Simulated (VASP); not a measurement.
# SnF4 (I4/mmm) in VASP: single point with PBEsol

Aim: the single point of SnF4 with PBEsol.

Everything below comes from runs of VASP 6.6.1. Logs are shortened: lines on timing, memory, paths and dates and some standing lists are left out, and cuts for length are marked.

**1. The cell of the first run**

The structure is tetragonal, space group I4/mmm (No. 139). Conventional cell: a = 4.050 Å, b = 4.050 Å, c = 7.930 Å, α = 90.00°, β = 90.00°, γ = 90.00°. Sn (site symmetry 4/mmm) has 6 F at 1.88 to 2.02 Å within 2.5 Å. F (site symmetry 4mm) has 1 Sn at 1.88 Å within 2.5 Å. Within 3.0 Å of F (site symmetry mmm) lie 2 Sn at 2.02 Å and 12 F at 2.76 to 2.91 Å.

**2. Single point, PBEsol**

INCAR

```
SYSTEM = SnF4
ALGO = Normal ; EDIFF = 1E-6
ENCUT = 520 ; GGA = PS
ISIF = 2 ; ISMEAR = 0
LASPH = .True. ; LCHARG = .False.
LREAL = .False. ; LUSENCCL = .False.
LWAVE = .False. ; NBANDS = 29
NELM = 60 ; PREC = Accurate
SIGMA = 0.01
```

KPOINTS

```
k-points
0
Gamma
  4 4 4
  0 0 0
```

POSCAR

```
SnF4
1.0
   -2.0250000000      2.0250000000      3.9650000000
    2.0250000000     -2.0250000000      3.9650000000
    2.0250000000      2.0250000000     -3.9650000000
Sn F
1 4
Direct
    0.0000000000      0.0000000000      0.0000000000
    0.2370000000      0.2370000000      0.0000000000
    0.7630000000      0.7630000000      0.0000000000
    0.5000000000      0.0000000000      0.5000000000
    0.0000000000      0.5000000000      0.5000000000
```

Potentials or basis: VASP PAW PBE potentials, release 64 (Sn_d, F).

Command:

```sh
$ cat potpaw_PBE.64/Sn_d/POTCAR potpaw_PBE.64/F/POTCAR > POTCAR
$ mpirun -np 1 vasp_std > vasp.out
```

OUTCAR:

```text
SYSTEM = SnF4
   EDIFF = 1E-6
   ENCUT = 520
   GGA = PS
   ISIF = 2
   ISMEAR = 0
   LASPH = .True.
   LREAL = .False.
   NELM = 60
   PREC = Accurate

 ion  position               nearest neighbor table
   1  0.000  0.000  0.000-   2 1.88   3 1.88   4 2.02   5 2.02   5 2.02   4 2.02
   2  0.237  0.237  0.000-   1 1.88
   3  0.763  0.763  0.000-   1 1.88
   4  0.500  0.000  0.500-   1 2.02   1 2.02
   5  0.000  0.500  0.500-   1 2.02   1 2.02

  LATTYP: Found a body centered tetragonal cell.
 ALAT       =     4.0500000000
 C/A-ratio  =     1.9580246914

  Lattice vectors:

 A1 = (  -2.0250000000,   2.0250000000,   3.9650000000)
 A2 = (   2.0250000000,  -2.0250000000,   3.9650000000)
 A3 = (   2.0250000000,   2.0250000000,  -3.9650000000)

Analysis of symmetry for initial positions (statically):
=====================================================================
 Subroutine PRICEL returns:
 Original cell was already a primitive cell.

 Routine SETGRP: Setting up the symmetry group for a
 body centered tetragonal supercell.

 Subroutine GETGRP returns: Found 16 space group operations
 (whereof 16 operations were pure point group operations)
 out of a pool of 16 trial point group operations.

The static configuration has the point symmetry D_4h.

Analysis of symmetry for dynamics (positions and initial velocities):
=====================================================================
 Subroutine PRICEL returns:
 Original cell was already a primitive cell.

 Routine SETGRP: Setting up the symmetry group for a
 body centered tetragonal supercell.

 Subroutine GETGRP returns: Found 16 space group operations
 (whereof 16 operations were pure point group operations)
 out of a pool of 16 trial point group operations.

The dynamic configuration has the point symmetry D_4h.

 Subroutine INISYM returns: Found 16 space group operations
 (whereof 16 operations are pure point group operations),
 and found     1 'primitive' translations

----------------------------------------------------------------------------------------

                                     Primitive cell

  volume of cell :      65.0359

  direct lattice vectors                    reciprocal lattice vectors
    -2.025000000  2.025000000  3.965000000     0.000000000  0.246913580  0.126103405
     2.025000000 -2.025000000  3.965000000     0.246913580  0.000000000  0.126103405
     2.025000000  2.025000000 -3.965000000     0.246913580  0.246913580  0.000000000

  length of vectors
     4.891060723  4.891060723  4.891060723     0.277251483  0.277251483  0.349188534

  position of ions in fractional coordinates (direct lattice)
     0.000000000  0.000000000  0.000000000
     0.237000000  0.237000000  0.000000000
     0.763000000  0.763000000  0.000000000
     0.500000000  0.000000000  0.500000000
     0.000000000  0.500000000  0.500000000

  ion indices of the primitive-cell ions
   primitive index   ion index
                 1           1
                 2           2
                 3           3
                 4           4
                 5           5

----------------------------------------------------------------------------------------

 KPOINTS: k-points

Automatic generation of k-mesh.
 Grid dimensions read from file:
 generate k-points for:    4    4    4

 Generating k-lattice:

  Cartesian coordinates                     Fractional coordinates (reciprocal lattice)
     0.000000000  0.061728395  0.031525851     0.250000000  0.000000000 -0.000000000
     0.061728395  0.000000000  0.031525851     0.000000000  0.250000000 -0.000000000
     0.061728395  0.061728395  0.000000000     0.000000000  0.000000000  0.250000000

  Length of vectors
     0.069312871  0.069312871  0.087297133

  Shift w.r.t. Gamma in fractional coordinates (k-lattice)
     0.000000000  0.000000000  0.000000000

 Subroutine IBZKPT returns following result:
 ===========================================

 Found     13 irreducible k-points:

 Following reciprocal coordinates:
            Coordinates               Weight
  0.000000  0.000000  0.000000      1.000000
  0.250000  0.000000  0.000000      8.000000
  0.500000  0.000000  0.000000      4.000000
  0.250000  0.250000  0.000000      8.000000
  0.500000  0.250000  0.000000     16.000000
 -0.250000  0.250000  0.000000      4.000000
  0.500000  0.500000  0.000000      2.000000
  0.250000  0.250000  0.250000      2.000000
 -0.250000  0.250000  0.250000      4.000000
  0.500000  0.500000  0.250000      4.000000
 -0.250000  0.500000  0.250000      8.000000
 -0.250000 -0.250000  0.250000      2.000000
  0.500000  0.500000  0.500000      1.000000
   k-points           NKPTS =     13   k-points in BZ     NKDIM =     13   number of bands    NBANDS=     29
   number of dos      NEDOS =    301   number of ions     NIONS =      5
   total plane-waves  NPLWV =  46656
   dimension x,y,z NGX =    36 NGY =   36 NGZ =   36
   dimension x,y,z NGXF=    72 NGYF=   72 NGZF=   72
   ions per type =               1   4
   NGX,Y,Z   is equivalent  to a cutoff of  12.24, 12.24, 12.24 a.u.
   NGXF,Y,Z  is equivalent  to a cutoff of  24.47, 24.47, 24.47 a.u.
 SYSTEM =  SnF4
   PREC   = accura    normal or accurate (medium, high low for compatibility)
   ISTART =      0    job   : 0-new  1-cont  2-samecut
   ICHARG =      2    charge: 1-file 2-atom 10-const
   ISPIN  =      1    spin polarized calculation?
   LNONCOLLINEAR =      F non collinear calculations
   LSORBIT =      F    spin-orbit coupling
   LASPH  =      T    aspherical Exc in radial PAW
   ENCUT  =  520.0 eV  38.22 Ry    6.18 a.u.   9.09  9.09  9.09*2*pi/ulx,y,z
   NELM   =     60;   NELMIN=  2; NELMDL= -5     # of ELM steps
   EDIFF  = 0.1E-05   stopping-criterion for ELM
   LREAL  =      F    real-space projection
   EDIFFG = 0.1E-04   stopping-criterion for IOM
   NSW    =      0    number of steps for IOM
   IBRION =     -1    ionic relax: 0-MD 1-quasi-New 2-CG
   NFREE  =      0    steps in history (QN), initial steepest desc. (CG)
   ISIF   =      2    stress and relaxation
   ISYM   =      2    0-nonsym 1-usesym 2-fastsym
   POTIM  = 0.5000    time-step for ionic-motion
   TEBEG  =    0.0;   TEEND  =   0.0 temperature during run
   PSTRESS=    0.0 pullay stress
   NELECT =      42.0000    total number of electrons
   NUPDOWN=      -1.0000    fix difference up-down
   EMIN   =  10.00;   EMAX   =-10.00  energy-range for DOS
   EFERMI =   0.00;   METHOD = LEGACY
   ISMEAR =     0;   SIGMA  =   0.01  broadening in eV -4-tet -1-fermi 0-gaus
   EFERMI_NEDOS =   21; number of points for ismear=-14 and -15
   IALGO  =     38    algorithm
   IMIX   =      4    mixing-type and parameters
     AMIX     =   0.40;   BMIX     =  1.00
     AMIX_MAG =   1.60;   BMIX_MAG =  1.00
  volume/ion in A,a.u.               =      13.01        87.78
  Fermi-wavevector in a.u.,A,eV,Ry     =   1.415056  2.674067 27.244067  2.002382
  Thomas-Fermi vector in A             =   2.536534
   LORBIT       =      0    0 simple, 1 ext, 2 COOP (PROOUT), +10 PAW based schemes
   GGA     = PS    functional components
   LHFCALC =     F    Hartree Fock is set to
   AEXX    =    0.0000 exact exchange contribution
   IVDW    =     0    specifies the selected vdW correction
   LEPSILON=     F    determine dielectric tensor
   LRPA    =     F    only Hartree local field effects (RPA)
 non-spin polarized calculation
 Gauss-broadening in eV      SIGMA  =   0.01
  energy-cutoff  :      520.00
  volume of cell :       65.04
 maximum number of plane-waves:      1774
   NGX = 19   NGY = 19   NGZ = 19

 number of electron      42.0000025 magnetization

 Free energy of the ion-electron system (eV)
  ---------------------------------------------------
  ext. energy  EPLUGINS =         0.00000000
  ---------------------------------------------------
  free energy    TOTEN  =       -23.81313155 eV

  energy without entropy =      -23.81313155  energy(sigma->0) =      -23.81313155

 E-fermi :   0.0001     XC(G=0):  -9.9600

 val. band max:       -0.0751746289   @ k =   0.5000   0.5000   0.0000
 cond. band min:       3.3436479163   @ k =   0.0000   0.0000   0.0000
 fundamental gap:      3.4188225452
 Fermi energy:         0.0001156998

 k-point     1 :       0.0000    0.0000    0.0000
  band No.  band energies     occupation
      1     -22.3227      2.00000
      2     -22.2164      2.00000
      3     -21.5521      2.00000
      4     -19.8914      2.00000
      5     -19.0810      2.00000
      6     -18.9312      2.00000
[... 21 lines left out ...]
     28      16.0050      0.00000
     29      16.1048      0.00000

 k-point     2 :       0.2500    0.0000    0.0000
  band No.  band energies     occupation
      1     -22.2787      2.00000
      2     -21.9422      2.00000
      3     -21.4951      2.00000
      4     -19.9670      2.00000
      5     -19.0906      2.00000
      6     -18.9399      2.00000
[... 21 lines left out ...]
     28      15.8277      0.00000
     29      16.2638      0.00000

 k-point     3 :       0.5000    0.0000    0.0000
  band No.  band energies     occupation
      1     -22.2751      2.00000
      2     -21.4956      2.00000
      3     -21.4577      2.00000
      4     -20.0502      2.00000
      5     -19.1001      2.00000
      6     -18.9501      2.00000
[... 21 lines left out ...]
     28      16.4372      0.00000
     29      16.4672      0.00000

 k-point     4 :       0.2500    0.2500    0.0000
  band No.  band energies     occupation
      1     -21.9948      2.00000
      2     -21.9229      2.00000
      3     -21.4143      2.00000
      4     -20.0472      2.00000
      5     -19.1001      2.00000
      6     -18.9388      2.00000
[... 245 lines left out ...]
     28      16.0370      0.00000
     29      16.7014      0.00000

 k-point    12 :      -0.2500   -0.2500    0.2500
  band No.  band energies     occupation
      1     -22.3251      2.00000
      2     -22.2318      2.00000
      3     -21.4235      2.00000
      4     -20.0372      2.00000
      5     -19.0808      2.00000
      6     -18.9289      2.00000
[... 21 lines left out ...]
     28      15.9533      0.00000
     29      16.5092      0.00000

 k-point    13 :       0.5000    0.5000    0.5000
  band No.  band energies     occupation
      1     -22.3273      2.00000
      2     -22.2522      2.00000
      3     -21.2453      2.00000
      4     -20.2318      2.00000
      5     -19.0806      2.00000
      6     -18.9266      2.00000
[... 21 lines left out ...]
     28      16.8989      0.00000
     29      16.8989      0.00000

------------------------ aborting loop because EDIFF is reached ----------------------------------------

  FORCE on cell =-STRESS in cart. coord.  units (eV):
  Direction    XX          YY          ZZ          XY          YZ          ZX
  --------------------------------------------------------------------------------------
  -------------------------------------------------------------------------------------
  Total        1.8415127      1.8415127      2.1175308      0.0000000     -0.0000000      0.0000000
  in kB       45.3661647     45.3661647     52.1659448      0.0000000     -0.0000000      0.0000000
  external PRESSURE =      47.6327580 kB  Pullay stress =       0.0000000 kB

 VOLUME and BASIS-vectors are now :
 -----------------------------------------------------------------------------
  energy-cutoff  :      520.00
  volume of cell :       65.04
      direct lattice vectors                 reciprocal lattice vectors
    -2.025000000  2.025000000  3.965000000     0.000000000  0.246913580  0.126103405
     2.025000000 -2.025000000  3.965000000     0.246913580  0.000000000  0.126103405
     2.025000000  2.025000000 -3.965000000     0.246913580  0.246913580  0.000000000

 POSITION                                       TOTAL-FORCE (eV/Angst)
 -----------------------------------------------------------------------------------
      0.00000      0.00000      0.00000         0.000000     -0.000000     -0.000000
      0.00000      0.00000      1.87941         0.000000      0.000000      0.521099
      0.00000      0.00000      6.05059         0.000000      0.000000     -0.521099
      0.00000      2.02500      0.00000         0.000000      0.000000      0.000000
      2.02500      0.00000      0.00000         0.000000      0.000000      0.000000
 -----------------------------------------------------------------------------------
    total drift:                                0.000000      0.000000     -0.000000

  FREE ENERGIE OF THE ION-ELECTRON SYSTEM (eV)
  ---------------------------------------------------
  free  energy   TOTEN  =       -23.8131315498 eV

  energy  without entropy=      -23.8131315498  energy(sigma->0) =      -23.81313155
```

Wall time 41 s (1 × NVIDIA H100 80GB with 1 thread of AMD EPYC 7R13 (Zen 3), shared host); peak memory 1.3 GiB.

What came out:

```yaml
Free_energy: -23.8131 eV
Pressure: 4.8 GPa
Largest_force: 0.521 eV/Å
Band_gap_on_the_k_mesh: 3.42 eV (least direct gap 3.66 eV)
```

Forces in eV/Å, atoms in the order of the input:
```
Sn   0.000  0.000  0.000
F    0.000  0.000  0.521
F    0.000  0.000 -0.521
F    0.000  0.000  0.000
F    0.000  0.000  0.000
```

Stress tensor (GPa, compression positive):
```
4.54 0.00 0.00
0.00 4.54 0.00
0.00 0.00 5.22
```

Levels at points of the mesh, in eV from the valence-band top:
| k point | band 19 | band 20 | band 21 | band 22 | band 23 | band 24 |
| --- | --- | --- | --- | --- | --- | --- |
| (0.00, 0.00, 0.00) | -1.23 | -0.25 | -0.25 | 3.42 | 11.63 | 12.68 |
| (0.50, 0.00, 0.00) | -0.76 | -0.63 | -0.50 | 6.09 | 9.38 | 11.83 |
| (0.50, 0.50, 0.00) | -0.62 | -0.29 | 0.00 | 7.87 | 8.72 | 9.34 |
| (0.50, 0.50, 0.50) | -1.05 | -0.16 | -0.16 | 4.61 | 10.40 | 12.54 |

Caveat: the k points lie up to 0.55 Å⁻¹ apart; the PAW data sets were made with another functional, which shifts forces and pressure a little; spin-orbit coupling is left out, which moves the levels of the heavy elements.
